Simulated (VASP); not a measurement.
# LaAl2Ag3 (Cmmm) in VASP: single point with r2SCAN

Aim: the single point of LaAl2Ag3 with r2SCAN.

All numbers are computed with VASP 6.6.1; they aren't measurements. Logs are shortened: lines on timing, memory, paths and dates and some standing lists are left out, and cuts for length are marked.

## 1. The cell of the first run

The structure is orthorhombic, space group Cmmm (No. 65). Conventional cell: a = 5.466 Å, b = 9.844 Å, c = 4.494 Å, α = 90.00°, β = 90.00°, γ = 90.00°. Within 3.6 Å of Ag (site symmetry m2m) lie 4 Al at 2.73 Å and 5 Ag at 2.84 to 3.49 Å and 3 La at 3.18 to 3.24 Å. Ag (site symmetry mmm) has 4 Al at 2.81 Å and 4 Ag at 2.84 Å and 4 La at 3.54 Å within 3.7 Å. Within 3.7 Å of Al (site symmetry 2/m) lie 6 Ag at 2.73 to 2.81 Å and 2 Al at 2.73 Å and 4 La at 3.60 Å. Within 4.2 Å of La (site symmetry mmm) lie 10 Ag at 3.18 to 3.54 Å and 8 Al at 3.60 Å.

## 2. Single point, r2SCAN

POSCAR

```
LaAl2Ag3
1.0
    2.7330147263     -4.9218798359      0.0000000000
    2.7330147263      4.9218798359      0.0000000000
    0.0000000000      0.0000000000      4.4941261996
Ag Al La
3 2 1
Direct
    0.6770739337      0.3229260663      0.0000000000
    0.3229260663      0.6770739337      0.0000000000
    0.5000000000      0.5000000000      0.5000000000
    0.5000000000      0.0000000000      0.5000000000
    0.0000000000      0.5000000000      0.5000000000
    0.0000000000      0.0000000000      0.0000000000
```

INCAR.step1

```
ALGO = Normal ; EDIFF = 1E-4
ENCUT = 520 ; GGA = PE
ISMEAR = 0 ; LASPH = True
LCHARG = False ; LREAL = False
LWAVE = True ; NBANDS = 34
NELM = 100 ; PREC = Accurate
SIGMA = 0.05
```

INCAR.step2

```
ALGO = Normal ; EDIFF = 1E-7
ENCUT = 520 ; ISIF = 2
ISMEAR = 0 ; ISTART = 1
LASPH = True ; LCHARG = False
LMIXTAU = True ; LREAL = False
LWAVE = False ; METAGGA = R2SCAN
NBANDS = 34 ; NELM = 100
PREC = Accurate ; SIGMA = 0.05
```

KPOINTS

```
k-points
0
Gamma
  6 6 8
```

Potentials or basis: VASP PAW PBE potentials, release 64 (Ag, Al, La).

Started as:

```
cat potpaw_PBE.64/Ag/POTCAR potpaw_PBE.64/Al/POTCAR potpaw_PBE.64/La/POTCAR > POTCAR
cp INCAR.step1 INCAR
mpirun -np 1 vasp_std > vasp.out
cp INCAR.step2 INCAR
mpirun -np 1 vasp_std > vasp.out
```

OUTCAR:

```text
EDIFF = 1E-7
   ENCUT = 520
   ISIF = 2
   ISMEAR = 0
   ISTART = 1
   LASPH = True
   LREAL = False
   METAGGA = R2SCAN
   NELM = 100
   PREC = Accurate

 ion  position               nearest neighbor table
   1  0.677  0.323  0.000-   4 2.73   5 2.73   4 2.73   5 2.73   3 2.84   3 2.84   2 3.09   2 3.09
                             6 3.18   6 3.24   6 3.24   2 3.49
   2  0.323  0.677  0.000-   4 2.73   5 2.73   4 2.73   5 2.73   3 2.84   3 2.84   1 3.09   1 3.09
                             6 3.18   6 3.24   6 3.24   1 3.49
   3  0.500  0.500  0.500-   4 2.81   5 2.81   4 2.81   5 2.81   1 2.84   2 2.84   1 2.84   2 2.84
                             6 3.54   6 3.54   6 3.54   6 3.54
   4  0.500  0.000  0.500-   1 2.73   2 2.73   1 2.73   2 2.73   5 2.73   5 2.73   3 2.81   3 2.81

   5  0.000  0.500  0.500-   1 2.73   2 2.73   1 2.73   2 2.73   4 2.73   4 2.73   3 2.81   3 2.81

   6  0.000  0.000  0.000-   1 3.18   2 3.18   1 3.24   2 3.24   1 3.24   2 3.24   3 3.54   3 3.54
                             3 3.54   3 3.54

  LATTYP: Found a base centered orthorhombic cell.
 ALAT       =     5.4660294526
 B/A-ratio  =     1.8008976639
 C/A-ratio  =     0.8221920937

  Lattice vectors:

 A1 = (   2.7330147263,  -4.9218798359,   0.0000000000)
 A2 = (   2.7330147263,   4.9218798359,   0.0000000000)
 A3 = (   0.0000000000,   0.0000000000,   4.4941261996)

Analysis of symmetry for initial positions (statically):
=====================================================================
 Subroutine PRICEL returns:
 Original cell was already a primitive cell.

 Routine SETGRP: Setting up the symmetry group for a
 base centered orthorhombic supercell.

 Subroutine GETGRP returns: Found  8 space group operations
 (whereof  8 operations were pure point group operations)
 out of a pool of  8 trial point group operations.

The static configuration has the point symmetry D_2h.

Analysis of symmetry for dynamics (positions and initial velocities):
=====================================================================
 Subroutine PRICEL returns:
 Original cell was already a primitive cell.

 Routine SETGRP: Setting up the symmetry group for a
 base centered orthorhombic supercell.

 Subroutine GETGRP returns: Found  8 space group operations
 (whereof  8 operations were pure point group operations)
 out of a pool of  8 trial point group operations.

The dynamic configuration has the point symmetry D_2h.

 Subroutine INISYM returns: Found  8 space group operations
 (whereof  8 operations are pure point group operations),
 and found     1 'primitive' translations
[... 107 lines left out ...]
   IBRION =     -1    ionic relax: 0-MD 1-quasi-New 2-CG
   NFREE  =      0    steps in history (QN), initial steepest desc. (CG)
   ISIF   =      2    stress and relaxation
   ISYM   =      2    0-nonsym 1-usesym 2-fastsym
   POTIM  = 0.5000    time-step for ionic-motion
   TEBEG  =    0.0;   TEEND  =   0.0 temperature during run
   PSTRESS=    0.0 pullay stress
   NELECT =      50.0000    total number of electrons
   NUPDOWN=      -1.0000    fix difference up-down
   EMIN   =  10.00;   EMAX   =-10.00  energy-range for DOS
   EFERMI =   0.00;   METHOD = LEGACY
   ISMEAR =     0;   SIGMA  =   0.05  broadening in eV -4-tet -1-fermi 0-gaus
   EFERMI_NEDOS =   21; number of points for ismear=-14 and -15
   IALGO  =     38    algorithm
   IMIX   =      4    mixing-type and parameters
     AMIX     =   0.40;   BMIX     =  1.00
     AMIX_MAG =   1.60;   BMIX_MAG =  1.00
  volume/ion in A,a.u.               =      20.15       135.99
  Fermi-wavevector in a.u.,A,eV,Ry     =   1.219688  2.304876 20.240555  1.487639
  Thomas-Fermi vector in A             =   2.354931
   LORBIT       =      0    0 simple, 1 ext, 2 COOP (PROOUT), +10 PAW based schemes
   METAGGA = R2SCAN    functional components
   LHFCALC =     F    Hartree Fock is set to
   AEXX    =    0.0000 exact exchange contribution
   IVDW    =     0    specifies the selected vdW correction
   LEPSILON=     F    determine dielectric tensor
   LRPA    =     F    only Hartree local field effects (RPA)
 non-spin polarized calculation
 Gauss-broadening in eV      SIGMA  =   0.05
  energy-cutoff  :      520.00
  volume of cell :      120.91
 maximum number of plane-waves:      3287
 NGX is ok and might be reduce to    42
   NGX = 21   NGY = 21   NGZ = 17

 number of electron      49.9999993 magnetization

 Free energy of the ion-electron system (eV)
  ---------------------------------------------------
  ext. energy  EPLUGINS =         0.00000000
  ---------------------------------------------------
  free energy    TOTEN  =      -109.48089932 eV

  energy without entropy =     -109.47791960  energy(sigma->0) =     -109.47940946

 E-fermi :   8.2026     XC(G=0): -11.6255

 val. band max:        8.1944008590   @ k =   0.1667   0.1667   0.3750
 cond. band min:       8.2197723529   @ k =   0.5000   0.1667   0.3750
 fundamental gap:      0.0253714939
 Fermi energy:         8.2026103453

 k-point     1 :       0.0000    0.0000    0.0000
  band No.  band energies     occupation
      1     -25.8705      2.00000
      2      -9.2413      2.00000
      3      -9.1903      2.00000
      4      -9.0440      2.00000
      5      -1.0060      2.00000
      6       1.8877      2.00000
[... 877 lines left out ...]
     33      10.5073      0.00000
     34      10.6142      0.00000

 [... further k-points ...]

------------------------ aborting loop because EDIFF is reached ----------------------------------------

  FORCE on cell =-STRESS in cart. coord.  units (eV):
  Direction    XX          YY          ZZ          XY          YZ          ZX
  --------------------------------------------------------------------------------------
  -------------------------------------------------------------------------------------
  Total       -0.1331992     -0.0548842     -0.1153435      0.0000000      0.0000000      0.0000000
  in kB       -1.7650777     -0.7272936     -1.5284652      0.0000000      0.0000000      0.0000000
  external PRESSURE =      -1.3402788 kB  Pullay stress =       0.0000000 kB

 VOLUME and BASIS-vectors are now :
 -----------------------------------------------------------------------------
  energy-cutoff  :      520.00
  volume of cell :      120.91
      direct lattice vectors                 reciprocal lattice vectors
     2.733014726 -4.921879836  0.000000000     0.182948154 -0.101587202  0.000000000
     2.733014726  4.921879836  0.000000000     0.182948154  0.101587202  0.000000000
     0.000000000  0.000000000  4.494126200     0.000000000  0.000000000  0.222512666

 POSITION                                       TOTAL-FORCE (eV/Angst)
 -----------------------------------------------------------------------------------
      2.73301     -1.74307      0.00000        -0.000000     -0.011599      0.000000
      2.73301      1.74307      0.00000        -0.000000      0.011599      0.000000
      2.73301      0.00000      2.24706         0.000000     -0.000000      0.000000
      1.36651     -2.46094      2.24706        -0.000000     -0.000000      0.000000
      1.36651      2.46094      2.24706        -0.000000     -0.000000      0.000000
      0.00000      0.00000      0.00000        -0.000000      0.000000      0.000000
 -----------------------------------------------------------------------------------
    total drift:                               -0.000000     -0.000000      0.000000

  FREE ENERGIE OF THE ION-ELECTRON SYSTEM (eV)
  ---------------------------------------------------
  free  energy   TOTEN  =      -109.4808993221 eV

  energy  without entropy=     -109.4779195989  energy(sigma->0) =     -109.47940946
```

OUTCAR.step1:

```text
EDIFF = 1E-4
   ENCUT = 520
   GGA = PE
   ISMEAR = 0
[... 1133 lines left out ...]
      2.73301      0.00000      2.24706        -0.000000      0.000000     -0.000000
      1.36651     -2.46094      2.24706        -0.000000      0.000000     -0.000000
      1.36651      2.46094      2.24706         0.000000      0.000000     -0.000000
      0.00000      0.00000      0.00000        -0.000000      0.000000     -0.000000
 -----------------------------------------------------------------------------------
    total drift:                               -0.000000     -0.000000      0.000000

  FREE ENERGIE OF THE ION-ELECTRON SYSTEM (eV)
  ---------------------------------------------------
  free  energy   TOTEN  =       -22.6241746728 eV

  energy  without entropy=      -22.6209975999  energy(sigma->0) =      -22.62258614
```

OSZICAR.step1:

```text
N       E                     dE             d eps       ncg     rms          rms(c)
DAV:   1     0.398101093682E+03    0.39810E+03   -0.20506E+04  4548   0.187E+03
DAV:   2     0.377385620356E+02   -0.36036E+03   -0.32282E+03  5026   0.340E+02
DAV:   3    -0.210602966750E+02   -0.58799E+02   -0.53131E+02  5826   0.125E+02
DAV:   4    -0.252400281425E+02   -0.41797E+01   -0.40631E+01  7668   0.359E+01
DAV:   5    -0.253649919068E+02   -0.12496E+00   -0.12411E+00  6280   0.488E+00    0.119E+01
DAV:   6    -0.228482694412E+02    0.25167E+01   -0.25683E+01  6758   0.351E+01    0.923E+00
DAV:   7    -0.226681229742E+02    0.18015E+00   -0.24068E+00  6668   0.114E+01    0.392E+00
DAV:   8    -0.226364067575E+02    0.31716E-01   -0.45804E-01  7372   0.382E+00    0.980E-01
DAV:   9    -0.226253840273E+02    0.11023E-01   -0.46944E-02  7042   0.162E+00    0.383E-01
DAV:  10    -0.226241417894E+02    0.12422E-02   -0.10868E-02  7628   0.589E-01    0.125E-01
DAV:  11    -0.226241746728E+02   -0.32883E-04   -0.63891E-04  5558   0.150E-01
   1 F= -.22624175E+02 E0= -.22622586E+02  d E =-.317707E-02
```

It took 43 min on 1 thread of AMD EPYC 9R45 (Zen 5), shared host; peak memory 0.44 GiB.

What came out:

```yaml
Free_energy: -109.4809 eV
Pressure: -0.1 GPa
Largest_force: 0.012 eV/Å
Band_gap_on_the_k_mesh: zero (bands 25 and 26 overlap by 1.95 eV)
```

Forces in eV/Å, atoms in the order of the input:
```
Ag   0.000 -0.012  0.000
Ag   0.000  0.012  0.000
Ag   0.000  0.000  0.000
Al   0.000  0.000  0.000
Al   0.000  0.000  0.000
La   0.000  0.000  0.000
```

Levels at points of the mesh, in eV from the Fermi level:
| k point | band 22 | band 23 | band 24 | band 25 | band 26 | band 27 | band 28 | band 29 |
| --- | --- | --- | --- | --- | --- | --- | --- | --- |
| (0.00, 0.00, 0.00) | -2.03 | -1.87 | -1.14 | -0.86 | -0.18 | 0.60 | 2.16 | 2.19 |
| (0.50, 0.00, 0.00) | -2.14 | -1.98 | -0.52 | 0.81 | 1.19 | 1.34 | 1.66 | 2.01 |
| (0.50, 0.50, 0.00) | -2.86 | -2.08 | -0.47 | 1.29 | 1.38 | 1.71 | 1.79 | 1.89 |
| (0.00, 0.00, 0.50) | -2.61 | -1.42 | -1.30 | -0.71 | -0.44 | 0.99 | 1.12 | 1.41 |
| (0.50, 0.00, 0.50) | -3.53 | -3.20 | -0.98 | -0.39 | 0.43 | 1.77 | 2.03 | 2.16 |
| (0.50, 0.50, 0.50) | -3.14 | -2.95 | -1.05 | -0.78 | 0.11 | 1.33 | 2.08 | 2.16 |

Caveat: the PAW data sets were made with another functional, which shifts forces and pressure a little; spin-orbit coupling is left out, which moves the levels of the heavy elements.
